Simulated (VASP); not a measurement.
# LaAs (Fm-3m) in VASP: electric field gradients with PBEsol

Aim: the electric field gradients of LaAs with PBEsol.

All numbers are computed with VASP 6.6.1; they aren't measurements. Logs are shortened: lines on timing, memory, paths and dates and some standing lists are left out, and cuts for length are marked.

## (1) The cell of the first run

It takes space group Fm-3m (No. 225, cubic). Conventional cell: a = 6.151 Å, b = 6.151 Å, c = 6.151 Å, α = 90.00°, β = 90.00°, γ = 90.00°. La (site symmetry m-3m) has 6 As at 3.08 Å within 4.0 Å. As (site symmetry m-3m) has 6 La at 3.08 Å within 4.0 Å.

## (2) Electric field gradients, PBEsol (29.09 Å³/atom)

INCAR reads:

```
SYSTEM = LaAs
PREC     = Accurate       ! precision mode
ENCUT    = 400            ! plane-wave cutoff, eV
EDIFF    = 1E-8           ! SCF threshold, eV
ISMEAR   = -1             ! smearing method
SIGMA    = 0.05           ! smearing width, eV
LREAL    = .False.        ! projectors in reciprocal space
LASPH    = .True.         ! aspherical terms in the spheres
NELM     = 200            ! most SCF steps
ALGO     = Normal         ! electronic algorithm
ISIF     = 2              ! what is computed and relaxed
LWAVE    = .False.        ! write WAVECAR
LCHARG   = .False.        ! write CHGCAR
GGA      = PS             ! functional
LEFG     = .True.       
NBANDS   = 15             ! bands
GGA_COMPAT= .False.      
LMAXMIX  = 6              ! l up to which the mixer works
```

KPOINTS reads:

```
Automatic mesh
0
Gamma
  10 10 10
  0 0 0
```

POSCAR reads:

```
LaAs
1.0
    0.0000000000      3.0755000000      3.0755000000
    3.0755000000      0.0000000000      3.0755000000
    3.0755000000      3.0755000000      0.0000000000
La As
1 1
Direct
    0.5000000000      0.5000000000      0.5000000000
    0.0000000000      0.0000000000      0.0000000000
```

Potentials or basis: VASP PAW PBE potentials, release 64 (La, As).

Launch:

```bash
cat potpaw_PBE.64/La/POTCAR potpaw_PBE.64/As/POTCAR > POTCAR
mpirun -np 1 vasp_std > vasp.out
```

OUTCAR:

```text
SYSTEM = LaAs
   PREC = Accurate
   ENCUT = 400
   EDIFF = 1E-8
   ISMEAR = -1
   LREAL = .False.
   LASPH = .True.
   NELM = 200
   ISIF = 2
   GGA = PS

 ion  position               nearest neighbor table
   1  0.500  0.500  0.500-   2 3.08   2 3.08   2 3.08   2 3.08   2 3.08   2 3.08
   2  0.000  0.000  0.000-   1 3.08   1 3.08   1 3.08   1 3.08   1 3.08   1 3.08

  LATTYP: Found a face centered cubic cell.
 ALAT       =     6.1510000000

  Lattice vectors:

 A1 = (   0.0000000000,   3.0755000000,   3.0755000000)
 A2 = (   3.0755000000,   0.0000000000,   3.0755000000)
 A3 = (   3.0755000000,   3.0755000000,   0.0000000000)

Analysis of symmetry for initial positions (statically):
=====================================================================
 Subroutine PRICEL returns:
 Original cell was already a primitive cell.

 Routine SETGRP: Setting up the symmetry group for a
 face centered cubic supercell.

 Subroutine GETGRP returns: Found 48 space group operations
 (whereof 48 operations were pure point group operations)
 out of a pool of 48 trial point group operations.

The static configuration has the point symmetry O_h .

Analysis of symmetry for dynamics (positions and initial velocities):
=====================================================================
 Subroutine PRICEL returns:
 Original cell was already a primitive cell.

 Routine SETGRP: Setting up the symmetry group for a
 face centered cubic supercell.

 Subroutine GETGRP returns: Found 48 space group operations
 (whereof 48 operations were pure point group operations)
 out of a pool of 48 trial point group operations.

The dynamic configuration has the point symmetry O_h .

 Subroutine INISYM returns: Found 48 space group operations
 (whereof 48 operations are pure point group operations),
 and found     1 'primitive' translations

----------------------------------------------------------------------------------------

                                     Primitive cell

  volume of cell :      58.1805

  direct lattice vectors                    reciprocal lattice vectors
     0.000000000  3.075500000  3.075500000    -0.162575191  0.162575191  0.162575191
     3.075500000  0.000000000  3.075500000     0.162575191 -0.162575191  0.162575191
     3.075500000  3.075500000  0.000000000     0.162575191  0.162575191 -0.162575191

  length of vectors
     4.349413811  4.349413811  4.349413811     0.281588491  0.281588491  0.281588491

  position of ions in fractional coordinates (direct lattice)
     0.500000000  0.500000000  0.500000000
     0.000000000  0.000000000  0.000000000

  ion indices of the primitive-cell ions
   primitive index   ion index
                 1           1
                 2           2

----------------------------------------------------------------------------------------

 KPOINTS: Automatic mesh

Automatic generation of k-mesh.
 Grid dimensions read from file:
 generate k-points for:   10   10   10

 Generating k-lattice:

  Cartesian coordinates                     Fractional coordinates (reciprocal lattice)
    -0.016257519  0.016257519  0.016257519     0.100000000  0.000000000  0.000000000
     0.016257519 -0.016257519  0.016257519     0.000000000  0.100000000  0.000000000
     0.016257519  0.016257519 -0.016257519     0.000000000  0.000000000  0.100000000

  Length of vectors
     0.028158849  0.028158849  0.028158849

  Shift w.r.t. Gamma in fractional coordinates (k-lattice)
     0.000000000  0.000000000  0.000000000

 Subroutine IBZKPT returns following result:
 ===========================================

 Found     47 irreducible k-points:

 Following reciprocal coordinates:
            Coordinates               Weight
  0.000000  0.000000  0.000000      1.000000
  0.100000  0.000000  0.000000      8.000000
  0.200000  0.000000  0.000000      8.000000
  0.300000  0.000000  0.000000      8.000000
  0.400000  0.000000  0.000000      8.000000
  0.500000  0.000000  0.000000      4.000000
[... 16 lines left out ...]
  0.300000  0.300000  0.000000      6.000000
  0.400000  0.300000  0.000000     24.000000
 [... further k-points ...]
   k-points           NKPTS =     47   k-points in BZ     NKDIM =     47   number of bands    NBANDS=     15
   number of dos      NEDOS =    301   number of ions     NIONS =      2
   total plane-waves  NPLWV =  21952
   dimension x,y,z NGX =    28 NGY =   28 NGZ =   28
   dimension x,y,z NGXF=    56 NGYF=   56 NGZF=   56
   ions per type =               1   1
   NGX,Y,Z   is equivalent  to a cutoff of  10.70, 10.70, 10.70 a.u.
   NGXF,Y,Z  is equivalent  to a cutoff of  21.40, 21.40, 21.40 a.u.
 SYSTEM =  LaAs
   PREC   = accura    normal or accurate (medium, high low for compatibility)
   ISTART =      0    job   : 0-new  1-cont  2-samecut
   ICHARG =      2    charge: 1-file 2-atom 10-const
   ISPIN  =      1    spin polarized calculation?
   LNONCOLLINEAR =      F non collinear calculations
   LSORBIT =      F    spin-orbit coupling
   LASPH  =      T    aspherical Exc in radial PAW
   ENCUT  =  400.0 eV  29.40 Ry    5.42 a.u.   7.09  7.09  7.09*2*pi/ulx,y,z
   NELM   =    200;   NELMIN=  2; NELMDL= -5     # of ELM steps
   EDIFF  = 0.1E-07   stopping-criterion for ELM
   LREAL  =      F    real-space projection
   EDIFFG = 0.1E-06   stopping-criterion for IOM
   NSW    =      0    number of steps for IOM
   IBRION =     -1    ionic relax: 0-MD 1-quasi-New 2-CG
   NFREE  =      0    steps in history (QN), initial steepest desc. (CG)
   ISIF   =      2    stress and relaxation
   ISYM   =      2    0-nonsym 1-usesym 2-fastsym
   POTIM  = 0.5000    time-step for ionic-motion
   TEBEG  =    0.0;   TEEND  =   0.0 temperature during run
   PSTRESS=    0.0 pullay stress
   NELECT =      16.0000    total number of electrons
   NUPDOWN=      -1.0000    fix difference up-down
   EMIN   =  10.00;   EMAX   =-10.00  energy-range for DOS
   EFERMI =   0.00;   METHOD = LEGACY
   ISMEAR =    -1;   SIGMA  =   0.05  broadening in eV -4-tet -1-fermi 0-gaus
   EFERMI_NEDOS =   21; number of points for ismear=-14 and -15
   IALGO  =     38    algorithm
   IMIX   =      4    mixing-type and parameters
     AMIX     =   0.40;   BMIX     =  1.00
     AMIX_MAG =   1.60;   BMIX_MAG =  1.00
  volume/ion in A,a.u.               =      29.09       196.31
  Fermi-wavevector in a.u.,A,eV,Ry     =   1.064606  2.011814 15.420665  1.133387
  Thomas-Fermi vector in A             =   2.200131
   LORBIT       =      0    0 simple, 1 ext, 2 COOP (PROOUT), +10 PAW based schemes
   GGA     = PS    functional components
   LHFCALC =     F    Hartree Fock is set to
   AEXX    =    0.0000 exact exchange contribution
   IVDW    =     0    specifies the selected vdW correction
   LEPSILON=     F    determine dielectric tensor
   LRPA    =     F    only Hartree local field effects (RPA)
 non-spin polarized calculation
  energy-cutoff  :      400.00
  volume of cell :       58.18
 maximum number of plane-waves:      1073
   NGX = 15   NGY = 15   NGZ = 15

 number of electron      16.0000000 magnetization

 Free energy of the ion-electron system (eV)
  ---------------------------------------------------
  ext. energy  EPLUGINS =         0.00000000
  ---------------------------------------------------
  free energy    TOTEN  =       -13.52977850 eV

  energy without entropy =      -13.52804048  energy(sigma->0) =      -13.52890949

 E-fermi :   5.8543     XC(G=0):  -9.7783

 val. band max:        5.8174271658   @ k =   0.1000   0.1000   0.0000
 cond. band min:       5.9903612545   @ k =   0.0000   0.0000   0.0000
 fundamental gap:      0.1729340887
 Fermi energy:         5.8543450736

 k-point     1 :       0.0000    0.0000    0.0000
  band No.  band energies     occupation
      1     -26.1467      2.00000
      2      -9.7013      2.00000
      3      -9.7013      2.00000
      4      -9.7013      2.00000
      5      -4.0104      2.00000
      6       5.9904      0.12357
      7       5.9904      0.12357
      8       5.9904      0.12357
      9       7.4800      0.00000
     10       7.4800      0.00000
     11       7.4800      0.00000
     12       8.3164      0.00000
     13       8.3848      0.00000
     14       8.3848      0.00000
     15       8.8476      0.00000

 k-point     2 :       0.1000    0.0000    0.0000
  band No.  band energies     occupation
      1     -26.1430      2.00000
      2      -9.7674      2.00000
      3      -9.7047      2.00000
      4      -9.7047      2.00000
      5      -3.8874      2.00000
      6       5.4479      1.99941
      7       5.6750      1.94613
      8       5.6750      1.94613
      9       7.4916      0.00000
     10       7.6162      0.00000
     11       7.6162      0.00000
     12       8.4511      0.00000
     13       8.5286      0.00000
     14       8.5286      0.00000
     15       8.8488      0.00000

 k-point     3 :       0.2000    0.0000    0.0000
  band No.  band energies     occupation
      1     -26.1335      2.00000
      2      -9.9314      2.00000
      3      -9.7136      2.00000
      4      -9.7136      2.00000
      5      -3.5655      2.00000
      6       4.4596      2.00000
      7       5.0973      2.00000
      8       5.0973      2.00000
      9       7.5363      0.00000
     10       7.9306      0.00000
     11       7.9306      0.00000
     12       8.6412      0.00000
     13       8.6570      0.00000
     14       8.6570      0.00000
     15       8.8520      0.00000
[... 343 lines left out ...]
 k-point    23 :       0.3000    0.3000    0.0000
  band No.  band energies     occupation
      1     -26.1135      2.00000
      2     -10.0299      2.00000
      3      -9.8108      2.00000
      4      -9.8108      2.00000
      5      -3.4432      2.00000
      6       3.7848      2.00000
      7       5.5733      1.99278
      8       5.5733      1.99278
      9       6.1135      0.01115
     10       8.5417      0.00000
     11       8.5742      0.00000
     12       8.5742      0.00000
     13       8.6072      0.00000
     14       8.7307      0.00000
     15       9.1069      0.00000

 k-point    24 :       0.4000    0.3000    0.0000
  band No.  band energies     occupation
      1     -26.1059      2.00000
      2     -10.0862      2.00000
      3      -9.8433      2.00000
      4      -9.8272      2.00000
      5      -3.4192      2.00000
      6       3.9494      2.00000
      7       5.1571      2.00000
      8       5.4121      1.99971
      9       6.3399      0.00012
     10       8.5573      0.00000
     11       8.5882      0.00000
     12       8.6361      0.00000
     13       8.6410      0.00000
     14       8.7609      0.00000
     15       8.9767      0.00000

 [... further k-points ...]

------------------------ aborting loop because EDIFF is reached ----------------------------------------

  FORCE on cell =-STRESS in cart. coord.  units (eV):
  Direction    XX          YY          ZZ          XY          YZ          ZX
  --------------------------------------------------------------------------------------
  -------------------------------------------------------------------------------------
  Total       -0.4961041     -0.4961041     -0.4961041     -0.0000000      0.0000000     -0.0000000
  in kB      -13.6617448    -13.6617448    -13.6617448     -0.0000000      0.0000000     -0.0000000
  external PRESSURE =     -13.6617448 kB  Pullay stress =       0.0000000 kB

 VOLUME and BASIS-vectors are now :
 -----------------------------------------------------------------------------
  energy-cutoff  :      400.00
  volume of cell :       58.18
      direct lattice vectors                 reciprocal lattice vectors
     0.000000000  3.075500000  3.075500000    -0.162575191  0.162575191  0.162575191
     3.075500000  0.000000000  3.075500000     0.162575191 -0.162575191  0.162575191
     3.075500000  3.075500000  0.000000000     0.162575191  0.162575191 -0.162575191

 POSITION                                       TOTAL-FORCE (eV/Angst)
 -----------------------------------------------------------------------------------
      3.07550      3.07550      3.07550         0.000000     -0.000000     -0.000000
      0.00000      0.00000      0.00000        -0.000000      0.000000      0.000000
 -----------------------------------------------------------------------------------
    total drift:                                0.000000      0.000000      0.000000

  FREE ENERGIE OF THE ION-ELECTRON SYSTEM (eV)
  ---------------------------------------------------
  free  energy   TOTEN  =       -13.5297785000 eV

  energy  without entropy=      -13.5280404805  energy(sigma->0) =      -13.52890949

 Electric field gradients (V/A^2)
---------------------------------------------------------------------
 ion       V_xx      V_yy      V_zz      V_xy      V_xz      V_yz
---------------------------------------------------------------------
   1      -0.000     0.000    -0.000    -0.001    -0.001    -0.001
   2      -0.000     0.000     0.000     0.000     0.000     0.000
---------------------------------------------------------------------

 Electric field gradients after diagonalization (V/A^2)
 (convention: |V_zz| > |V_xx| > |V_yy|)
----------------------------------------------------------------------
 ion       V_xx      V_yy      V_zz     asymmetry (V_yy - V_xx)/ V_zz
----------------------------------------------------------------------
   1       0.001     0.001    -0.001       0.000
   2      -0.000    -0.000     0.001       0.000
----------------------------------------------------------------------

           NMR quadrupolar parameters

 Cq : quadrupolar parameter    Cq=e*Q*V_zz/h
 eta: asymmetry parameters     (V_yy - V_xx)/ V_zz
 Q  : nuclear electric quadrupole moment in mb (millibarn)
----------------------------------------------------------------------
 ion       Cq(MHz)       eta       Q (mb)
----------------------------------------------------------------------
   1      -0.000       0.000       1.000
   2       0.000       0.000       1.000
----------------------------------------------------------------------
```

Wall time 39 s (1 thread of Intel Xeon (Emerald Rapids), shared host); peak memory 0.19 GiB.

Results:

| Quantity | Value |
| --- | --- |
| Free energy | -13.5298 eV |
| Pressure | -1.4 GPa |
| Band gap on the k mesh | zero (bands 8 and 9 overlap by 0.30 eV) |
| Largest electric field gradient by atom | under 0.05 V/Å² on every atom |

Caveat: semilocal functionals underestimate gaps, and a narrow one can read as zero; the PAW data sets were made with another functional, which shifts forces and pressure a little; spin-orbit coupling is left out, which moves the levels of the heavy elements.

The gap in the log of VASP goes by the Fermi energy; the results here count the filled bands.